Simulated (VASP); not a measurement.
# YB (P4/mmm) in VASP: single point with PBE

Aim: the single point of YB with PBE.

Everything below comes from runs of VASP 6.6.1. Logs are shortened: lines on timing, memory, paths and dates and some standing lists are left out, and cuts for length are marked.

## Step 1: The cell of the first run

The typed cell holds 2 atoms: a = 3.217 Å, b = 3.217 Å, c = 3.212 Å, α = 90.00°, β = 90.00°, γ = 90.00°.

## Step 2: Single point, PBE

Input file INCAR:

```
SYSTEM = YB
  ALGO = Normal
  EDIFF = 1E-6
  ENCUT = 520
  GGA = PE
  ISIF = 2
  ISMEAR = 0
  LASPH = .True.
  LCHARG = .True.
  LELF = .True.
  LREAL = .False.
  LVHAR = .True.
  LWAVE = .False.
  NBANDS = 14
  NELM = 100
  PREC = Accurate
  SIGMA = 0.1
```

Input file KPOINTS:

```
k-points
0
Gamma
  14 14 10
  0 0 0
```

Input file POSCAR:

```
YB
1.0
    3.2169762807      0.0000000000      0.0000000000
    0.0000000000      3.2169762807      0.0000000000
    0.0000000000      0.0000000000      3.2124816037
Y B
1 1
Direct
    0.0000000000      0.0000000000      0.0000000000
    0.5000000000      0.5000000000      0.5000000000
```

Potentials or basis: VASP PAW PBE potentials, release 64 (Y_sv, B).

Launch:

```console
$ cat potpaw_PBE.64/Y_sv/POTCAR potpaw_PBE.64/B/POTCAR > POTCAR
$ mpirun -np 1 vasp_std > vasp.out
```

OUTCAR:

```text
SYSTEM = YB
   EDIFF = 1E-6
   ENCUT = 520
   GGA = PE
   ISIF = 2
   ISMEAR = 0
   LASPH = .True.
   LREAL = .False.
   NELM = 100
   PREC = Accurate

 ion  position               nearest neighbor table
   1  0.000  0.000  0.000-   2 2.78   2 2.78   2 2.78   2 2.78   2 2.78   2 2.78   2 2.78   2 2.78

   2  0.500  0.500  0.500-   1 2.78   1 2.78   1 2.78   1 2.78   1 2.78   1 2.78   1 2.78   1 2.78

  LATTYP: Found a simple tetragonal cell.
 ALAT       =     3.2169762807
 C/A-ratio  =     0.9986028256

  Lattice vectors:

 A1 = (   3.2169762807,   0.0000000000,   0.0000000000)
 A2 = (   0.0000000000,   3.2169762807,   0.0000000000)
 A3 = (   0.0000000000,   0.0000000000,   3.2124816037)

Analysis of symmetry for initial positions (statically):
=====================================================================
 Subroutine PRICEL returns:
 Original cell was already a primitive cell.

 Routine SETGRP: Setting up the symmetry group for a
 simple tetragonal supercell.

 Subroutine GETGRP returns: Found 16 space group operations
 (whereof 16 operations were pure point group operations)
 out of a pool of 16 trial point group operations.

The static configuration has the point symmetry D_4h.

Analysis of symmetry for dynamics (positions and initial velocities):
=====================================================================
 Subroutine PRICEL returns:
 Original cell was already a primitive cell.

 Routine SETGRP: Setting up the symmetry group for a
 simple tetragonal supercell.

 Subroutine GETGRP returns: Found 16 space group operations
 (whereof 16 operations were pure point group operations)
 out of a pool of 16 trial point group operations.

The dynamic configuration has the point symmetry D_4h.

 Subroutine INISYM returns: Found 16 space group operations
 (whereof 16 operations are pure point group operations),
 and found     1 'primitive' translations

----------------------------------------------------------------------------------------

                                     Primitive cell

  volume of cell :      33.2458

  direct lattice vectors                    reciprocal lattice vectors
     3.216976281  0.000000000  0.000000000     0.310850909  0.000000000  0.000000000
     0.000000000  3.216976281  0.000000000     0.000000000  0.310850909  0.000000000
     0.000000000  0.000000000  3.212481604     0.000000000  0.000000000  0.311285829

  length of vectors
     3.216976281  3.216976281  3.212481604     0.310850909  0.310850909  0.311285829

  position of ions in fractional coordinates (direct lattice)
     0.000000000  0.000000000  0.000000000
     0.500000000  0.500000000  0.500000000

  ion indices of the primitive-cell ions
   primitive index   ion index
                 1           1
                 2           2

----------------------------------------------------------------------------------------

 KPOINTS: k-points

Automatic generation of k-mesh.
 Grid dimensions read from file:
 generate k-points for:   14   14   10

 Generating k-lattice:

  Cartesian coordinates                     Fractional coordinates (reciprocal lattice)
     0.022203636  0.000000000  0.000000000     0.071428571  0.000000000  0.000000000
     0.000000000  0.022203636  0.000000000     0.000000000  0.071428571  0.000000000
     0.000000000  0.000000000  0.031128583     0.000000000  0.000000000  0.100000000

  Length of vectors
     0.022203636  0.022203636  0.031128583

  Shift w.r.t. Gamma in fractional coordinates (k-lattice)
     0.000000000  0.000000000  0.000000000

 Subroutine IBZKPT returns following result:
 ===========================================

 Found    216 irreducible k-points:

 Following reciprocal coordinates:
            Coordinates               Weight
  0.000000  0.000000  0.000000      1.000000
  0.071429  0.000000  0.000000      4.000000
  0.142857  0.000000  0.000000      4.000000
  0.214286  0.000000  0.000000      4.000000
  0.285714  0.000000  0.000000      4.000000
  0.357143  0.000000  0.000000      4.000000
[... 16 lines left out ...]
  0.285714  0.214286  0.000000      8.000000
  0.357143  0.214286  0.000000      8.000000
 [... further k-points ...]
   k-points           NKPTS =    216   k-points in BZ     NKDIM =    216   number of bands    NBANDS=     14
   number of dos      NEDOS =    301   number of ions     NIONS =      2
   total plane-waves  NPLWV =  13824
   dimension x,y,z NGX =    24 NGY =   24 NGZ =   24
   dimension x,y,z NGXF=    48 NGYF=   48 NGZF=   48
   ions per type =               1   1
   NGX,Y,Z   is equivalent  to a cutoff of  12.40, 12.40, 12.42 a.u.
   NGXF,Y,Z  is equivalent  to a cutoff of  24.81, 24.81, 24.84 a.u.
 SYSTEM =  YB
   PREC   = accura    normal or accurate (medium, high low for compatibility)
   ISTART =      0    job   : 0-new  1-cont  2-samecut
   ICHARG =      2    charge: 1-file 2-atom 10-const
   ISPIN  =      1    spin polarized calculation?
   LNONCOLLINEAR =      F non collinear calculations
   LSORBIT =      F    spin-orbit coupling
   LASPH  =      T    aspherical Exc in radial PAW
   ENCUT  =  520.0 eV  38.22 Ry    6.18 a.u.   5.98  5.98  5.97*2*pi/ulx,y,z
   NELM   =    100;   NELMIN=  2; NELMDL= -5     # of ELM steps
   EDIFF  = 0.1E-05   stopping-criterion for ELM
   LREAL  =      F    real-space projection
   EDIFFG = 0.1E-04   stopping-criterion for IOM
   NSW    =      0    number of steps for IOM
   IBRION =     -1    ionic relax: 0-MD 1-quasi-New 2-CG
   NFREE  =      0    steps in history (QN), initial steepest desc. (CG)
   ISIF   =      2    stress and relaxation
   ISYM   =      2    0-nonsym 1-usesym 2-fastsym
   POTIM  = 0.5000    time-step for ionic-motion
   TEBEG  =    0.0;   TEEND  =   0.0 temperature during run
   PSTRESS=    0.0 pullay stress
   NELECT =      14.0000    total number of electrons
   NUPDOWN=      -1.0000    fix difference up-down
   EMIN   =  10.00;   EMAX   =-10.00  energy-range for DOS
   EFERMI =   0.00;   METHOD = LEGACY
   ISMEAR =     0;   SIGMA  =   0.10  broadening in eV -4-tet -1-fermi 0-gaus
   EFERMI_NEDOS =   21; number of points for ismear=-14 and -15
   IALGO  =     38    algorithm
   IMIX   =      4    mixing-type and parameters
     AMIX     =   0.40;   BMIX     =  1.00
     AMIX_MAG =   1.60;   BMIX_MAG =  1.00
  volume/ion in A,a.u.               =      16.62       112.18
  Fermi-wavevector in a.u.,A,eV,Ry     =   1.227078  2.318841 20.486559  1.505720
  Thomas-Fermi vector in A             =   2.362055
   LORBIT       =      0    0 simple, 1 ext, 2 COOP (PROOUT), +10 PAW based schemes
   GGA     = PE    functional components
   LHFCALC =     F    Hartree Fock is set to
   AEXX    =    0.0000 exact exchange contribution
   IVDW    =     0    specifies the selected vdW correction
   LEPSILON=     F    determine dielectric tensor
   LRPA    =     F    only Hartree local field effects (RPA)
 non-spin polarized calculation
 Gauss-broadening in eV      SIGMA  =   0.10
  energy-cutoff  :      520.00
  volume of cell :       33.25
 maximum number of plane-waves:       916
 NGX is ok and might be reduce to    24
   NGX = 11   NGY = 11   NGZ = 11

 number of electron      14.0000001 magnetization

 Free energy of the ion-electron system (eV)
  ---------------------------------------------------
  ext. energy  EPLUGINS =         0.00000000
  ---------------------------------------------------
  free energy    TOTEN  =       -12.68216401 eV

  energy without entropy =      -12.67794627  energy(sigma->0) =      -12.68005514

 E-fermi :   4.5050     XC(G=0): -10.8452

 val. band max:        4.4945926491   @ k =   0.5000   0.3571   0.3000
 cond. band min:       4.5060439236   @ k =   0.5000   0.0714   0.1000
 fundamental gap:      0.0114512745
 Fermi energy:         4.5049554686

 k-point     1 :       0.0000    0.0000    0.0000
  band No.  band energies     occupation
      1     -37.5779      2.00000
      2     -17.2294      2.00000
      3     -17.2294      2.00000
      4     -17.2257      2.00000
      5      -4.0545      2.00000
      6       4.1081      2.00000
      7       4.1087      2.00000
      8       6.8639      0.00000
      9       6.8639      0.00000
     10       6.8840      0.00000
     11      10.3132      0.00000
     12      10.3261      0.00000
     13      10.3261      0.00000
     14      13.1178      0.00000

 k-point     2 :       0.0714    0.0000    0.0000
  band No.  band energies     occupation
      1     -37.5737      2.00000
      2     -17.2772      2.00000
      3     -17.2251      2.00000
      4     -17.2213      2.00000
      5      -3.9641      2.00000
      6       4.0506      2.00000
      7       4.1498      2.00000
      8       6.7300      0.00000
      9       6.7506      0.00000
     10       6.8503      0.00000
     11      10.3461      0.00000
     12      10.4426      0.00000
     13      10.4545      0.00000
     14      13.2813      0.00000

 k-point     3 :       0.1429    0.0000    0.0000
  band No.  band energies     occupation
      1     -37.5621      2.00000
      2     -17.4086      2.00000
      3     -17.2128      2.00000
      4     -17.2091      2.00000
      5      -3.7024      2.00000
      6       3.7753      2.00000
      7       4.2695      1.99913
      8       6.3938      0.00000
      9       6.4155      0.00000
     10       6.9937      0.00000
     11      10.4032      0.00000
     12      10.7790      0.00000
     13      10.7887      0.00000
     14      13.6701      0.00000
[... 324 lines left out ...]
 k-point    23 :       0.2857    0.2143    0.0000
  band No.  band energies     occupation
      1     -37.4946      2.00000
      2     -17.7392      2.00000
      3     -17.5169      2.00000
      4     -17.1398      2.00000
      5      -2.2937      2.00000
      6       2.5482      2.00000
      7       3.8729      2.00000
      8       5.8364      0.00000
      9       5.9094      0.00000
     10       9.0674      0.00000
     11       9.1124      0.00000
     12      10.7846      0.00000
     13      12.0178      0.00000
     14      14.4824      0.00000

 k-point    24 :       0.3571    0.2143    0.0000
  band No.  band energies     occupation
      1     -37.4778      2.00000
      2     -17.9044      2.00000
      3     -17.4939      2.00000
      4     -17.1228      2.00000
      5      -1.8811      2.00000
      6       1.9169      2.00000
      7       4.0036      2.00000
      8       5.7000      0.00000
      9       5.8484      0.00000
     10       9.1623      0.00000
     11       9.8829      0.00000
     12      11.0804      0.00000
     13      11.7641      0.00000
     14      14.2232      0.00000

 [... further k-points ...]
[... 5 lines left out ...]
  --------------------------------------------------------------------------------------
  -------------------------------------------------------------------------------------
  Total       -0.0302492     -0.0302492     -0.0313575      0.0000000      0.0000000     -0.0000000
  in kB       -1.4577677     -1.4577677     -1.5111766      0.0000000      0.0000000     -0.0000000
  external PRESSURE =      -1.4755707 kB  Pullay stress =       0.0000000 kB

 VOLUME and BASIS-vectors are now :
 -----------------------------------------------------------------------------
  energy-cutoff  :      520.00
  volume of cell :       33.25
      direct lattice vectors                 reciprocal lattice vectors
     3.216976281  0.000000000  0.000000000     0.310850909  0.000000000  0.000000000
     0.000000000  3.216976281  0.000000000     0.000000000  0.310850909  0.000000000
     0.000000000  0.000000000  3.212481604     0.000000000  0.000000000  0.311285829

 POSITION                                       TOTAL-FORCE (eV/Angst)
 -----------------------------------------------------------------------------------
      0.00000      0.00000      0.00000         0.000000      0.000000      0.000000
      1.60849      1.60849      1.60624         0.000000      0.000000      0.000000
 -----------------------------------------------------------------------------------
    total drift:                                0.000000      0.000000      0.000000

  FREE ENERGIE OF THE ION-ELECTRON SYSTEM (eV)
  ---------------------------------------------------
  free  energy   TOTEN  =       -12.6821640113 eV

  energy  without entropy=      -12.6779462670  energy(sigma->0) =      -12.68005514
```

Run time: 23 s. Hardware: 1 thread of Intel Xeon 6975P-C (Granite Rapids), shared host; peak memory 0.24 GiB.

What came out:

```
Free energy            : -12.6822 eV
Pressure               : -0.1 GPa
Band gap on the k mesh : zero (bands 7 and 8 overlap by 3.87 eV)
```

Levels at points of the mesh, in eV from the Fermi level:
| k point | band 4 | band 5 | band 6 | band 7 | band 8 | band 9 | band 10 | band 11 |
| --- | --- | --- | --- | --- | --- | --- | --- | --- |
| (0.00, 0.00, 0.00) | -21.73 | -8.56 | -0.40 | -0.40 | 2.36 | 2.36 | 2.38 | 5.81 |
| (0.50, 0.00, 0.00) | -21.64 | -5.69 | -4.18 | 0.46 | 0.49 | 0.63 | 6.26 | 6.81 |
| (0.50, 0.50, 0.00) | -21.56 | -6.26 | -1.08 | -1.08 | 0.38 | 3.26 | 3.50 | 3.50 |
| (0.00, 0.00, 0.50) | -21.64 | -5.68 | -4.18 | 0.47 | 0.47 | 0.64 | 6.25 | 6.83 |
| (0.50, 0.00, 0.50) | -21.57 | -6.25 | -1.09 | -1.08 | 0.39 | 3.25 | 3.47 | 3.48 |
| (0.50, 0.50, 0.50) | -22.32 | -3.39 | -3.39 | -3.38 | -3.34 | 7.63 | 7.63 | 7.64 |
